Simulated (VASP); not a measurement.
# BiClO (P4/nmm) in VASP: single point with PBE

Aim: the single point of BiClO with PBE.

Program: VASP 6.6.1. These are calculated values, not measurements. Logs are shortened: lines on timing, memory, paths and dates and some standing lists are left out, and cuts for length are marked.

## 1. The structure

The structure is tetragonal, space group P4/nmm (No. 129). Conventional cell: a = 3.890 Å, b = 3.890 Å, c = 7.370 Å, α = 90.00°, β = 90.00°, γ = 90.00°. Around Bi (site symmetry 4mm) lie 4 O at 2.32 Å. Cl (site symmetry 4mm) has 4 Bi at 3.05 Å and 4 O at 3.23 Å as nearest neighbours. O (site symmetry -4m2) has 4 Bi at 2.32 Å as nearest neighbours.

## 2. Single point, PBE

Input file INCAR:

```
SYSTEM = BiClO
PREC = Accurate ; ENCUT = 520
EDIFF = 1E-6 ; ISMEAR = 0
SIGMA = 0.1 ; LREAL = .False.
LASPH = .True. ; NELM = 100
ALGO = Fast ; ISIF = 2
LWAVE = .False. ; LCHARG = .False.
GGA = PE ; NBANDS = 37
```

Input file KPOINTS:

```
regular mesh
0
Gamma
  6 6 4
  0 0 0
```

Input file POSCAR:

```
BiClO
1.0
    3.8900000000      0.0000000000      0.0000000000
    0.0000000000      3.8900000000      0.0000000000
    0.0000000000      0.0000000000      7.3700000000
Bi Cl O
2 2 2
Direct
    0.0000000000      0.5000000000      0.1710000000
    0.5000000000      0.0000000000      0.8290000000
    0.0000000000      0.5000000000      0.6500000000
    0.5000000000      0.0000000000      0.3500000000
    0.0000000000      0.0000000000      0.0000000000
    0.5000000000      0.5000000000      0.0000000000
```

Potentials or basis: VASP PAW PBE potentials, release 64 (Bi_d, Cl, O).

Command:

```sh
> cat potpaw_PBE.64/Bi_d/POTCAR potpaw_PBE.64/Cl/POTCAR potpaw_PBE.64/O/POTCAR > POTCAR
> mpirun -np 1 vasp_std > vasp.out
```

OUTCAR:

```text
SYSTEM = BiClO
   PREC = Accurate
   ENCUT = 520
   EDIFF = 1E-6
   ISMEAR = 0
   LREAL = .False.
   LASPH = .True.
   NELM = 100
   ISIF = 2
   GGA = PE

 ion  position               nearest neighbor table
   1  0.000  0.500  0.171-   5 2.32   6 2.32   5 2.32   6 2.32   4 3.05   4 3.05   4 3.05   4 3.05
                             2 3.73   2 3.73   2 3.73   2 3.73
   2  0.500  0.000  0.829-   5 2.32   6 2.32   6 2.32   5 2.32   3 3.05   3 3.05   3 3.05   3 3.05
                             1 3.73   1 3.73   1 3.73   1 3.73
   3  0.000  0.500  0.650-   2 3.05   2 3.05   2 3.05   2 3.05
   4  0.500  0.000  0.350-   1 3.05   1 3.05   1 3.05   1 3.05
   5  0.000  0.000  0.000-   1 2.32   2 2.32   1 2.32   2 2.32
   6  0.500  0.500  0.000-   1 2.32   2 2.32   2 2.32   1 2.32

  LATTYP: Found a simple tetragonal cell.
 ALAT       =     3.8900000000
 C/A-ratio  =     1.8946015424

  Lattice vectors:

 A1 = (   3.8900000000,   0.0000000000,   0.0000000000)
 A2 = (   0.0000000000,   3.8900000000,   0.0000000000)
 A3 = (   0.0000000000,   0.0000000000,   7.3700000000)

Analysis of symmetry for initial positions (statically):
=====================================================================
 Subroutine PRICEL returns:
 Original cell was already a primitive cell.

 Routine SETGRP: Setting up the symmetry group for a
 simple tetragonal supercell.

 Subroutine GETGRP returns: Found 16 space group operations
 (whereof  8 operations were pure point group operations)
 out of a pool of 16 trial point group operations.

The static configuration has the point symmetry D_2d.
 The point group associated with its full space group is D_4h.

Analysis of symmetry for dynamics (positions and initial velocities):
=====================================================================
 Subroutine PRICEL returns:
 Original cell was already a primitive cell.

 Routine SETGRP: Setting up the symmetry group for a
 simple tetragonal supercell.

 Subroutine GETGRP returns: Found 16 space group operations
 (whereof  8 operations were pure point group operations)
 out of a pool of 16 trial point group operations.

The dynamic configuration has the point symmetry D_2d.
 The point group associated with its full space group is D_4h.

 Subroutine INISYM returns: Found 16 space group operations
 (whereof  8 operations are pure point group operations),
 and found     1 'primitive' translations

----------------------------------------------------------------------------------------

                                     Primitive cell

  volume of cell :     111.5236

  direct lattice vectors                    reciprocal lattice vectors
     3.890000000  0.000000000  0.000000000     0.257069409  0.000000000  0.000000000
     0.000000000  3.890000000  0.000000000     0.000000000  0.257069409  0.000000000
     0.000000000  0.000000000  7.370000000     0.000000000  0.000000000  0.135685210

  length of vectors
     3.890000000  3.890000000  7.370000000     0.257069409  0.257069409  0.135685210

  position of ions in fractional coordinates (direct lattice)
     0.000000000  0.500000000  0.171000000
     0.500000000  0.000000000  0.829000000
     0.000000000  0.500000000  0.650000000
     0.500000000  0.000000000  0.350000000
     0.000000000  0.000000000  0.000000000
     0.500000000  0.500000000  0.000000000

  ion indices of the primitive-cell ions
   primitive index   ion index
                 1           1
                 2           2
                 3           3
                 4           4
                 5           5
                 6           6

----------------------------------------------------------------------------------------

 KPOINTS: regular mesh

Automatic generation of k-mesh.
 Grid dimensions read from file:
 generate k-points for:    6    6    4

 Generating k-lattice:

  Cartesian coordinates                     Fractional coordinates (reciprocal lattice)
     0.042844901  0.000000000  0.000000000     0.166666667  0.000000000  0.000000000
     0.000000000  0.042844901  0.000000000     0.000000000  0.166666667  0.000000000
     0.000000000  0.000000000  0.033921303     0.000000000  0.000000000  0.250000000

  Length of vectors
     0.042844901  0.042844901  0.033921303

  Shift w.r.t. Gamma in fractional coordinates (k-lattice)
     0.000000000  0.000000000  0.000000000

 Subroutine IBZKPT returns following result:
 ===========================================

 Found     30 irreducible k-points:

 Following reciprocal coordinates:
            Coordinates               Weight
  0.000000  0.000000  0.000000      1.000000
  0.166667  0.000000  0.000000      4.000000
  0.333333  0.000000  0.000000      4.000000
  0.500000  0.000000  0.000000      2.000000
  0.166667  0.166667  0.000000      4.000000
  0.333333  0.166667  0.000000      8.000000
[... 16 lines left out ...]
  0.333333  0.000000  0.500000      4.000000
  0.500000  0.000000  0.500000      2.000000
 [... further k-points ...]
   k-points           NKPTS =     30   k-points in BZ     NKDIM =     30   number of bands    NBANDS=     37
   number of dos      NEDOS =    301   number of ions     NIONS =      6
   total plane-waves  NPLWV =  50400
   dimension x,y,z NGX =    30 NGY =   30 NGZ =   56
   dimension x,y,z NGXF=    60 NGYF=   60 NGZF=  112
   ions per type =               2   2   2
   NGX,Y,Z   is equivalent  to a cutoff of  12.82, 12.82, 12.63 a.u.
   NGXF,Y,Z  is equivalent  to a cutoff of  25.64, 25.64, 25.26 a.u.
 SYSTEM =  BiClO
   PREC   = accura    normal or accurate (medium, high low for compatibility)
   ISTART =      0    job   : 0-new  1-cont  2-samecut
   ICHARG =      2    charge: 1-file 2-atom 10-const
   ISPIN  =      1    spin polarized calculation?
   LNONCOLLINEAR =      F non collinear calculations
   LSORBIT =      F    spin-orbit coupling
   LASPH  =      T    aspherical Exc in radial PAW
   ENCUT  =  520.0 eV  38.22 Ry    6.18 a.u.   7.23  7.23 13.70*2*pi/ulx,y,z
   NELM   =    100;   NELMIN=  2; NELMDL= -5     # of ELM steps
   EDIFF  = 0.1E-05   stopping-criterion for ELM
   LREAL  =      F    real-space projection
   EDIFFG = 0.1E-04   stopping-criterion for IOM
   NSW    =      0    number of steps for IOM
   IBRION =     -1    ionic relax: 0-MD 1-quasi-New 2-CG
   NFREE  =      0    steps in history (QN), initial steepest desc. (CG)
   ISIF   =      2    stress and relaxation
   ISYM   =      2    0-nonsym 1-usesym 2-fastsym
   POTIM  = 0.5000    time-step for ionic-motion
   TEBEG  =    0.0;   TEEND  =   0.0 temperature during run
   PSTRESS=    0.0 pullay stress
   NELECT =      56.0000    total number of electrons
   NUPDOWN=      -1.0000    fix difference up-down
   EMIN   =  10.00;   EMAX   =-10.00  energy-range for DOS
   EFERMI =   0.00;   METHOD = LEGACY
   ISMEAR =     0;   SIGMA  =   0.10  broadening in eV -4-tet -1-fermi 0-gaus
   EFERMI_NEDOS =   21; number of points for ismear=-14 and -15
   IALGO  =     68    algorithm
   IMIX   =      4    mixing-type and parameters
     AMIX     =   0.40;   BMIX     =  1.00
     AMIX_MAG =   1.60;   BMIX_MAG =  1.00
  volume/ion in A,a.u.               =      18.59       125.43
  Fermi-wavevector in a.u.,A,eV,Ry     =   1.301214  2.458937 23.036799  1.693157
  Thomas-Fermi vector in A             =   2.432362
   LORBIT       =      0    0 simple, 1 ext, 2 COOP (PROOUT), +10 PAW based schemes
   GGA     = PE    functional components
   LHFCALC =     F    Hartree Fock is set to
   AEXX    =    0.0000 exact exchange contribution
   IVDW    =     0    specifies the selected vdW correction
   LEPSILON=     F    determine dielectric tensor
   LRPA    =     F    only Hartree local field effects (RPA)
 non-spin polarized calculation
 RMM-DIIS sequential band-by-band and
 Gauss-broadening in eV      SIGMA  =   0.10
  energy-cutoff  :      520.00
  volume of cell :      111.52
 maximum number of plane-waves:      3040
 NGX is ok and might be reduce to    30
   NGX = 15   NGY = 15   NGZ = 27

 number of electron      55.9999987 magnetization

 Free energy of the ion-electron system (eV)
  ---------------------------------------------------
  ext. energy  EPLUGINS =         0.00000000
  ---------------------------------------------------
  free energy    TOTEN  =       -28.81641748 eV

  energy without entropy =      -28.81641748  energy(sigma->0) =      -28.81641748

 E-fermi :   5.1667     XC(G=0): -10.2784

 val. band max:        4.7013068848   @ k =   0.3333   0.0000   0.5000
 cond. band min:       7.3655138256   @ k =   0.0000   0.0000   0.5000
 fundamental gap:      2.6642069408
 Fermi energy:         5.1667283829

 k-point     1 :       0.0000    0.0000    0.0000
  band No.  band energies     occupation
      1     -17.1922      2.00000
      2     -16.9951      2.00000
      3     -16.9951      2.00000
      4     -16.9891      2.00000
      5     -16.9888      2.00000
      6     -16.9558      2.00000
[... 29 lines left out ...]
     36      13.9766      0.00000
     37      14.2722      0.00000

 k-point     2 :       0.1667    0.0000    0.0000
  band No.  band energies     occupation
      1     -17.1833      2.00000
      2     -16.9954      2.00000
      3     -16.9928      2.00000
      4     -16.9871      2.00000
      5     -16.9767      2.00000
      6     -16.9577      2.00000
[... 29 lines left out ...]
     36      14.3373      0.00000
     37      14.4846      0.00000

 k-point     3 :       0.3333    0.0000    0.0000
  band No.  band energies     occupation
      1     -17.1625      2.00000
      2     -17.0528      2.00000
      3     -16.9899      2.00000
      4     -16.9871      2.00000
      5     -16.9711      2.00000
      6     -16.9658      2.00000
[... 29 lines left out ...]
     36      14.4714      0.00000
     37      14.9432      0.00000
[... 761 lines left out ...]
 k-point    23 :       0.3333    0.0000    0.5000
  band No.  band energies     occupation
      1     -17.1625      2.00000
      2     -17.0528      2.00000
      3     -16.9904      2.00000
      4     -16.9871      2.00000
      5     -16.9715      2.00000
      6     -16.9660      2.00000
[... 29 lines left out ...]
     36      15.4801      0.00000
     37      15.6040      0.00000

 k-point    24 :       0.5000    0.0000    0.5000
  band No.  band energies     occupation
      1     -17.1230      2.00000
      2     -17.1230      2.00000
      3     -16.9807      2.00000
      4     -16.9807      2.00000
      5     -16.9792      2.00000
      6     -16.9792      2.00000
[... 29 lines left out ...]
     36      15.0066      0.00000
     37      15.8298      0.00000

 [... further k-points ...]

------------------------ aborting loop because EDIFF is reached ----------------------------------------

  FORCE on cell =-STRESS in cart. coord.  units (eV):
  Direction    XX          YY          ZZ          XY          YZ          ZX
  --------------------------------------------------------------------------------------
  -------------------------------------------------------------------------------------
  Total        2.6950450      2.6950450      2.6060238      0.0000000      0.0000000      0.0000000
  in kB       38.7177326     38.7177326     37.4388306      0.0000000      0.0000000      0.0000000
  external PRESSURE =      38.2914319 kB  Pullay stress =       0.0000000 kB

 VOLUME and BASIS-vectors are now :
 -----------------------------------------------------------------------------
  energy-cutoff  :      520.00
  volume of cell :      111.52
      direct lattice vectors                 reciprocal lattice vectors
     3.890000000  0.000000000  0.000000000     0.257069409  0.000000000  0.000000000
     0.000000000  3.890000000  0.000000000     0.000000000  0.257069409  0.000000000
     0.000000000  0.000000000  7.370000000     0.000000000  0.000000000  0.135685210

 POSITION                                       TOTAL-FORCE (eV/Angst)
 -----------------------------------------------------------------------------------
      0.00000      1.94500      1.26027        -0.000000     -0.000000      0.260401
      1.94500      0.00000      6.10973         0.000000     -0.000000     -0.260401
      0.00000      1.94500      4.79050         0.000000      0.000000     -0.103718
      1.94500      0.00000      2.57950        -0.000000     -0.000000      0.103718
      0.00000      0.00000      0.00000        -0.000000     -0.000000      0.000000
      1.94500      1.94500      0.00000        -0.000000      0.000000      0.000000
 -----------------------------------------------------------------------------------
    total drift:                                0.000000      0.000000      0.000000

  FREE ENERGIE OF THE ION-ELECTRON SYSTEM (eV)
  ---------------------------------------------------
  free  energy   TOTEN  =       -28.8164174780 eV

  energy  without entropy=      -28.8164174780  energy(sigma->0) =      -28.81641748
```

Run time: 3.9 min. Hardware: 1 thread of Intel Xeon Platinum 8175M at 2.50GHz (Skylake/Cascade Lake), shared host; peak memory 0.27 GiB.

What came out:

```yaml
Free_energy: -28.8164 eV
Pressure: 3.8 GPa
Largest_force: 0.260 eV/Å
Band_gap_on_the_k_mesh: 2.66 eV, indirect (least direct gap 2.98 eV)
```

Forces on the atoms (eV/Å):
```
Bi   0.000  0.000  0.260
Bi   0.000  0.000 -0.260
Cl   0.000  0.000 -0.104
Cl   0.000  0.000  0.104
O    0.000  0.000  0.000
O    0.000  0.000  0.000
```

Stress tensor (GPa, compression positive):
```
3.87 0.00 0.00
0.00 3.87 0.00
0.00 0.00 3.74
```

Caveat: spin-orbit coupling is left out, which as a rule narrows the gap of such compounds by several tenths of an eV. A k mesh can miss the band edges.
